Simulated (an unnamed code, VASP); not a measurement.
**SnS2: VASP beside the unnamed code**

Wanted: the spread between two codes on one cell, functional and k mesh.

Method: plane waves, with VASP 6.6.1 beside it; single point at PBEsol, in the unnamed code.

### 1. Starting point

Symmetry: P-3m1, No. 164, trigonal system. Conventional cell: a = 3.646 Å, b = 3.646 Å, c = 5.893 Å, α = 90.00°, β = 90.00°, γ = 120.00°. Nearest to Sn lie 6 S at 2.52 Å. Nearest to S lie 3 Sn at 2.52 Å. Farther neighbours and most contacts between anions are not listed.

### 2. The unnamed code: single point, PBEsol

The unnamed code runs on its default PAW (the set named soft_2) files.

A single point gives forces, pressure and levels at one fixed geometry, so differences don't come from the geometry; what else differs is listed under the comparison.

The input, input.yaml:

```yaml
crystal:
  lattice:
    - [3.6455999082, 0.0, 0.0]
    - [-1.8227999541, 3.1571821325, 0.0]
    - [0.0, 0.0, 5.8934]
  atoms:
    - { symbol: Sn, position: [0.0, 0.0, 0.0] }
    - { symbol: S, position: [0.6666666667, 0.3333333333, 0.76534653] }
    - { symbol: S, position: [0.3333333333, 0.6666666667, 0.23465347] }
hamiltonian:
  xc: pbesol
  pseudopotentials: { kind: paw }
kpoints:
  mp_grid: { grid: [10, 10, 6] }
scf:
  occupations: { method: gaussian, width: 0.05 }
  n_extra_bands: 4
output:
  forces: true
  stress: true
  eigenvalues: true
  write_density: true
  write_potential: true
  elf: true
  volumetric_format: npy
```

Run with:

```console
$ dft run input.yaml --threads 2 --pin off --max-ram 4608MiB --backend cpu --events-out ev --progress --plain --runs-dir out
```

Numbers of over 12 decimals in the logs are rounded to 6 here.

The log of the run:

```text
scf.n_extra_bands = 4 over 13 filled bands (N_el = 26.0): the run solves 17 bands
Engine: dft, aarch64-unknown-linux-gnu
Pseudopotentials: kind: paw
Pseudopotential: Sn, paw, valence charge 14, recommended cutoff 420 eV (normal), Sn.paw
Pseudopotential: S, paw, valence charge 6, recommended cutoff 420 eV (normal), S.paw
Functional definition: PBEsol
  exchange = pbesol_x
  correlation = pbesol_c
Crystal: 3 atoms, lattice volume = 67.832 Å³
Basis set: ecut = 420 eV, 1315 PW (Γ), exchange–correlation on 50×50×80 points (8 copies of the dense FFT grid, shifted against one another)
Bands: 17, of which v1, the nominal top of the filled ones, is band 13 counted from 1 (12 counted from 0)
Symmetry: 12 space group operations
Space group: P-3m1 (ITA 164), of the structure as read, at distance tolerance 4.1e-5 Å
k-points: 72 of 600
Non-local potential: Sn, projectors of the file, l = 0: 2, l = 1: 2, l = 2: 2, l = 3: 2
Non-local potential: S, projectors of the file, l = 0: 2, l = 1: 2, l = 2: 2
PAW form: soft (Blöchl's): semilocal exchange-correlation on the pseudo side does not see the compensation charge
PAW frozen core: Sn, regenerated for the run's functional, and the local potential with it (the file was generated under x = pbe(κ = 0.804, μ = 0.219515), c = pbe(β = 0.066725))
PAW frozen core: S, regenerated for the run's functional, and the local potential with it (the file was generated under x = pbe(κ = 0.804, μ = 0.219515), c = pbe(β = 0.066725))
PAW one-centre angular grid: Sn, 590 points (default); XC on 64 Gauss nodes
PAW one-centre angular grid: S, 110 points (default); XC on 64 Gauss nodes
Initial density: superposition of atomic densities (neutral atoms: chi_scale 0, normalization atom), corrected by the library's trained network
Initial wavefunctions: pseudopotential atomic-orbital guess
Functional: x = pbesol(κ = 0.804, μ = 0.123457), c = pbesol(β = 0.046)
SCF iter   1: F=—  HF=-7720.742578 eV  |F-HF|=—  |Δ(HF+E_count)|=         —  Δρ=4.62e-3  dr2=2.18e-2  ethr=1.77e-3  ⟨swp⟩=6.3  Hψ=7272  notcnv=0
preconditioner: auto → Resta (q_TF=auto, 2.325 Å⁻¹)  ε∞=3.0  [insulator: Δε(μ)=1.439 eV  Ē_g=16.243 eV  σ=0.050 eV  W_gap=1.00  n_scr=22 (ndim 8)  ℏωp=23.0 eV  f_vac=0.034  D(μ)=0.00/eV (n_scr^D=0)  ε∞_Penn≈3.0]
SCF iter   2: F=—  HF=-7720.735343 eV  |F-HF|=—  |Δ(HF+E_count)|=   7.23e-3  Δρ=1.84e-3  dr2=2.53e-3  ethr=8.37e-5  ⟨swp⟩=2.3  Hψ=2311  notcnv=0
SCF iter   3: F=—  HF=-7720.734798 eV  |F-HF|=—  |Δ(HF+E_count)|=   5.46e-4  Δρ=4.67e-4  dr2=1.22e-4  ethr=9.73e-6  ⟨swp⟩=2.1  Hψ=2122  notcnv=0
SCF iter   4: F=—  HF=-7720.734818 eV  |F-HF|=—  |Δ(HF+E_count)|=   1.97e-5  Δρ=1.90e-4  dr2=2.29e-5  ethr=4.67e-7  ⟨swp⟩=2.2  Hψ=2166  notcnv=0
SCF iter   5: F=—  HF=-7720.734799 eV  |F-HF|=—  |Δ(HF+E_count)|=   1.82e-5  Δρ=3.17e-5  dr2=6.69e-7  ethr=8.82e-8  ⟨swp⟩=2.0  Hψ=1611  notcnv=0
SCF iter   6: F=-7720.734800 eV  HF=-7720.734800 eV  |F-HF|=6.31e-8  |Δ(HF+E_count)|=   9.68e-7  Δρ=6.10e-6  dr2=3.63e-8  ethr=3.85e-10  ⟨swp⟩=10.9  Hψ=9940  notcnv=0
SCF 1 converged in 6 iterations: F = -7720.734800 eV  dr2 = 3.63e-8
  greatest PAW one-centre occupation: 0.994 electrons in one spin orbital (limit 2), on the Sn atom at site 0 (counted from 0), in its partial waves of l = 2
SCF converged after 6 iterations
Free energy (F): -7720.734800 eV
Harris-Foulkes:  -7720.734800 eV  (|F-HF|=6.31e-8)
Internal energy: -7720.734800 eV  (E = F + TS)
E sigma→0 (E₀):  -7720.734800 eV
Fermi energy:    7.231093 eV
--- Per-component energies (eV) ---
  E_band       = -122.864323
  E_kinetic    = 403.870655
  E_local      = -1680.467562  (includes V_loc(G=0)·N_el)
  E_nonlocal   = 29.413038
  E_hartree    = 885.129800
  E_xc         = -570.585916
  E_vxc        = -271.016925  (∫ρ·V_xc dr)
  E_paw        = -5240.142664  (= ΣΔE_a)
  E_vpaw       = -374.924303  (= ΣTr[D̂ρ^β])
  E_aug_tail   = 0.000003  (compensation charges beyond the density's cutoff)
  E_ewald      = -1548.360894
  E_core_change = 0.408738  (= ΣΔE_core)
  E_smearing   = -0.000000  (= −TS)
  E_closure    = -0.000000  (closes the sum)
  Σ components = -7720.734800   (vs F -7720.734800, Δ=0.00e0)
--- Forces (eV/Å), atoms counted from 1 ---
  atom   1  Sn     0.00000000     0.00000000     0.00000000
  atom   2  S      0.00000000    -0.00000000    -1.05990913
  atom   3  S      0.00000000     0.00000000     1.05990913
  max |Σ_I F_I| component: 0.00e0 eV/Å
--- Stress (GPa, compression-positive) ---
        4.059074       0.000000       0.000000
        0.000000       4.059074       0.000000
       -0.000000       0.000000       7.076525
  P = ⅓ Tr σ = 5.0649 GPa (50.649 kbar)
--- Band table (eV; the first three rows and the last of 72) ---
  k-point 0: bands = [... 9 lower, 5.5367, 5.9130, 5.9130, 6.4934, 8.4458, 9.7748, 11.6566, 11.6566]
  k-point 1: bands = [... 9 lower, 5.5220, 5.9378, 5.9378, 6.0169, 8.7679, 9.7987, 11.6028, 11.6028]
  k-point 2: bands = [... 9 lower, 5.4968, 5.4968, 5.9833, 5.9833, 9.2080, 9.8482, 11.4997, 11.4997]
  k-point 71: bands = [... 9 lower, 2.3206, 2.9701, 5.9932, 6.1629, 9.7299, 12.0699, 12.4548, 13.7656]
```

Elapsed: 5.5 s, on 2 threads of Arm Neoverse N1, shared host; peak memory 0.37 GiB; 10 s of CPU time.

The run ends at a pressure of 5.06 GPa, with forces up to 1.1 eV/Å.

### 3. VASP: single point, PBEsol

The same cell, functional, mesh and smearing now go to VASP, with its own data sets and cutoff.

Lines of VASP's logs that name or quote its potential files are left out.

The input, INCAR:

```
SYSTEM = SnS2
PREC = Accurate
ENCUT = 400
EDIFF = 1E-05
NELM = 100
ISMEAR = 0
SIGMA = 0.05
LREAL = .FALSE.
ALGO = Normal
GGA = PS
NBANDS = 19
LORBIT = 11
LWAVE = .FALSE.
LCHARG = .FALSE.
KPAR = 4
```

The input, POSCAR:

```
SnS2
1.0
    3.6455999082      0.0000000000      0.0000000000
   -1.8227999541      3.1571821325      0.0000000000
    0.0000000000      0.0000000000      5.8934000000
Sn S
1 2
Direct
    0.0000000000      0.0000000000      0.0000000000
    0.6666666667      0.3333333333      0.7653465300
    0.3333333333      0.6666666667      0.2346534700
```

The input, KPOINTS:

```
Automatic mesh
0
Gamma
10 10 6
0 0 0
```

The projector-augmented-wave data sets are Sn_d and S (PBE family, release 64).

Run with:

```console
$ mpirun -np 4 vasp_std
```

The log of the run:

```text
[banner, memory and clock lines left out]
running    4 mpi-ranks, on    1 nodes
 distrk:  each k-point on    1 cores,    4 groups
 distr:  one band on    1 cores,    1 groups

 POSCAR found type information on POSCAR SnS
 POSCAR found :  2 types and       3 ions
|                                                                             |
|               ----> ADVICE to this user running VASP <----                  |
|                                                                             |
|     You enforced a specific xc type in the INCAR file but a different       |
|     [... a line on the potential file left out ...]
|     I HOPE YOU KNOW WHAT YOU ARE DOING!                                     |
|                                                                             |

 LDA part: xc-table for (Slater+PW92), standard interpolation
 POSCAR, INCAR and KPOINTS ok, starting setup
 FFT: planning ... GRIDC
 FFT: planning ... GRID_SOFT
 FFT: planning ... GRID
 WAVECAR not read
 entering main loop
       N       E                     dE             d eps       ncg     rms          rms(c)
DAV:   1     0.189131066885E+03    0.18913E+03   -0.10884E+04  2846   0.136E+03
DAV:   2     0.604374641696E+01   -0.18309E+03   -0.17690E+03  2997   0.364E+02
DAV:   3    -0.140371445288E+02   -0.20081E+02   -0.19806E+02  3430   0.112E+02
DAV:   4    -0.146620319162E+02   -0.62489E+00   -0.62384E+00  3352   0.212E+01
DAV:   5    -0.146805274822E+02   -0.18496E-01   -0.18494E-01  4001   0.356E+00    0.925E+00
DAV:   6    -0.142192138018E+02    0.46131E+00   -0.84374E-01  4122   0.114E+01    0.636E+00
DAV:   7    -0.141749475850E+02    0.44266E-01   -0.32546E-01  3665   0.430E+00    0.157E+00
DAV:   8    -0.141701597931E+02    0.47878E-02   -0.38221E-02  3835   0.214E+00    0.650E-01
DAV:   9    -0.141702348674E+02   -0.75074E-04   -0.24853E-03  3174   0.386E-01    0.160E-01
DAV:  10    -0.141702338881E+02    0.97928E-06   -0.29987E-04  3699   0.154E-01    0.774E-02
DAV:  11    -0.141702604559E+02   -0.26568E-04   -0.41867E-05  3066   0.448E-02    0.125E-02
DAV:  12    -0.141702632095E+02   -0.27536E-05   -0.23864E-06  2093   0.117E-02
   1 F= -.14170263E+02 E0= -.14170263E+02  d E =-.152412E-10
```

Parts of OUTCAR (step 3):

```text
ion  position               nearest neighbor table
   1  0.000  0.000  0.000-   2 2.52   3 2.52   3 2.52   2 2.52   2 2.52   3 2.52
   2  0.667  0.333  0.765-   1 2.52   1 2.52   1 2.52
   3  0.333  0.667  0.235-   1 2.52   1 2.52   1 2.52

  LATTYP: Found a hexagonal cell.
 ALAT       =     3.6455999082
 C/A-ratio  =     1.6165789303

 Subroutine GETGRP returns: Found 12 space group operations
 (whereof 12 operations were pure point group operations)

The static configuration has the point symmetry D_3d.

 Found     72 irreducible k-points:

   k-points           NKPTS =     72   k-points in BZ     NKDIM =     72   number of bands    NBANDS=     19

   dimension x,y,z NGX =    24 NGY =   24 NGZ =   40
   dimension x,y,z NGXF=    48 NGYF=   48 NGZF=   80

   ENCUT  =  400.0 eV  29.40 Ry    5.42 a.u.   5.95  5.95  9.61*2*pi/ulx,y,z

   NELECT =      26.0000    total number of electrons

 k-points in reciprocal lattice and weights: Automatic mesh
   0.00000000  0.00000000  0.00000000       0.002
   0.10000000 -0.00000000  0.00000000       0.010
   0.20000000 -0.00000000  0.00000000       0.010
   0.30000000 -0.00000000  0.00000000       0.010
   0.40000000 -0.00000000  0.00000000       0.010
   0.50000000 -0.00000000  0.00000000       0.005
   0.10000000  0.10000000  0.00000000       0.010
   0.20000000  0.10000000  0.00000000       0.020
   0.30000000  0.10000000  0.00000000       0.020
[...]
0.40000000  0.20000000  0.50000000       0.010
   0.30000000  0.30000000  0.50000000       0.010

 average (electrostatic) potential at core
       1-101.5907       2 -85.8351       3 -85.8351

 E-fermi :   4.8612

 k-point     1 :       0.0000    0.0000    0.0000
  band No.  band energies     occupation
    ...
      9       3.7175      2.00000
     10       3.7175      2.00000
     11       4.0941      2.00000
     12       4.0941      2.00000
     13       4.6662      2.00000
     14       6.6397      0.00000
     15       7.9632      0.00000
     16       9.8548      0.00000
     17       9.8548      0.00000
     18      13.4122      0.00000
    ...

 k-point     2 :       0.1000   -0.0000    0.0000
  band No.  band energies     occupation
    ...
      9       2.7562      2.00000
     10       3.3076      2.00000
     11       3.7084      2.00000
     12       4.2910      2.00000
     13       4.6478      2.00000
     14       7.2533      0.00000
     15       8.5309      0.00000
     16       9.6731      0.00000
     17      10.1172      0.00000
     18      13.1067      0.00000
    ...

 k-point     3 :       0.2000   -0.0000    0.0000
  band No.  band energies     occupation
    ...
      9       1.4064      2.00000
     10       2.6990      2.00000
     11       2.7968      2.00000
     12       4.3824      2.00000
     13       4.5663      2.00000
     14       7.5000      0.00000
     15       9.0791      0.00000
     16      10.5186      0.00000
     17      10.6855      0.00000
     18      12.1532      0.00000
    ...

  Total        1.6930268      1.6930268      2.9923772     -0.0000000      0.0000000      0.0000000
  in kB       39.9889366     39.9889366     70.6793187     -0.0000000      0.0000000      0.0000000
  external PRESSURE =      50.2190640 kB  Pullay stress =       0.0000000 kB

  energy-cutoff  :      400.00
  volume of cell :       67.83
      direct lattice vectors                 reciprocal lattice vectors
     3.645599908  0.000000000  0.000000000     0.274303277  0.158369071  0.000000000
    -1.822799954  3.157182133  0.000000000     0.000000000  0.316738141  0.000000000
     0.000000000  0.000000000  5.893400000     0.000000000  0.000000000  0.169681338

 POSITION                                       TOTAL-FORCE (eV/Angst)
 -----------------------------------------------------------------------------------
      0.00000      0.00000      0.00000        -0.000000      0.000000      0.000000
      1.82280      1.05239      4.51049        -0.000000     -0.000000     -1.062666
     -0.00000      2.10479      1.38291         0.000000      0.000000      1.062666
 -----------------------------------------------------------------------------------
    total drift:                                0.000000     -0.000000      0.000000

  FREE ENERGIE OF THE ION-ELECTRON SYSTEM (eV)
  ---------------------------------------------------
  free  energy   TOTEN  =       -14.1702632095 eV

  energy  without entropy=      -14.1702632095  energy(sigma->0) =      -14.17026321

 total charge
# of ion       s       p       d       tot
------------------------------------------
    1        1.012   1.126  10.184  12.321
    2        1.356   2.353   0.000   3.709
    3        1.356   2.353   0.000   3.709
--------------------------------------------------
tot          3.724   5.832  10.184  19.739

[... 3 further parts left out ...]
```

The run ends at a pressure of 5.02 GPa, with forces up to 1.1 eV/Å.

### 4. Comparison

Known differences besides the potentials themselves: the cutoff is 420 eV in the unnamed code and 400 eV in VASP; the unnamed code makes its cores anew for this functional, VASP keeps those of its PBE data sets; VASP leaves aspherical gradient terms in its spheres out (LASPH is not set), the unnamed code keeps them. Total energies have different zeros and are not compared.

Both answers:

```tsv
quantity	unnamed code	VASP	difference
pressure (GPa)	5.06	5.02	+0.04
pressure without the unnamed code's Pulay correction (GPa)	5.01	5.02	-0.01
gap on the k mesh (eV)	1.478	1.486	-0.008
```

Forces (eV/Å; atoms numbered as in POSCAR):

```tsv
atom	unnamed code x, y, z	VASP x, y, z
Sn1	0.000, 0.000, 0.000	0.000, 0.000, 0.000
S2	0.000, 0.000, -1.060	0.000, 0.000, -1.063
S3	0.000, 0.000, 1.060	0.000, 0.000, 1.063
```

The forces differ by 1.3 meV/Å r.m.s., which is 0.3 % of the r.m.s. force of 0.50 eV/Å (both taken over all components). A gap on the mesh is an upper bound, since the band edges may lie between its points. The unnamed code's pressure holds a Pulay correction of 0.05 GPa; VASP's holds none.

### 5. What came out

| Quantity | Value |
| --- | --- |
| r.m.s. force difference (single point, PBEsol) | 0.26 % of the r.m.s. force |

In words: The r.m.s. force difference is 0.26 % of the r.m.s. force (single point, PBEsol), within the 3 % picked in this series as the mark of a large difference. 1 further run of this series is not shown here. Such differences can come from data sets, numerical settings and the points named under the comparisons, not from the functional's error against experiment.

[Lines on the potential files, build, host, timing and source positions are cut from VASP's logs without a mark.]

[Logs are printed without paths, hosts, clocks, repeated set-up lines and the standing remarks that a program may print on its own settings, such as how far it seeks lower states.]

[Hosts, paths, dates, database ids (printed as entryN), source tags and the programs' standing remarks are cut or masked in the printed files.]
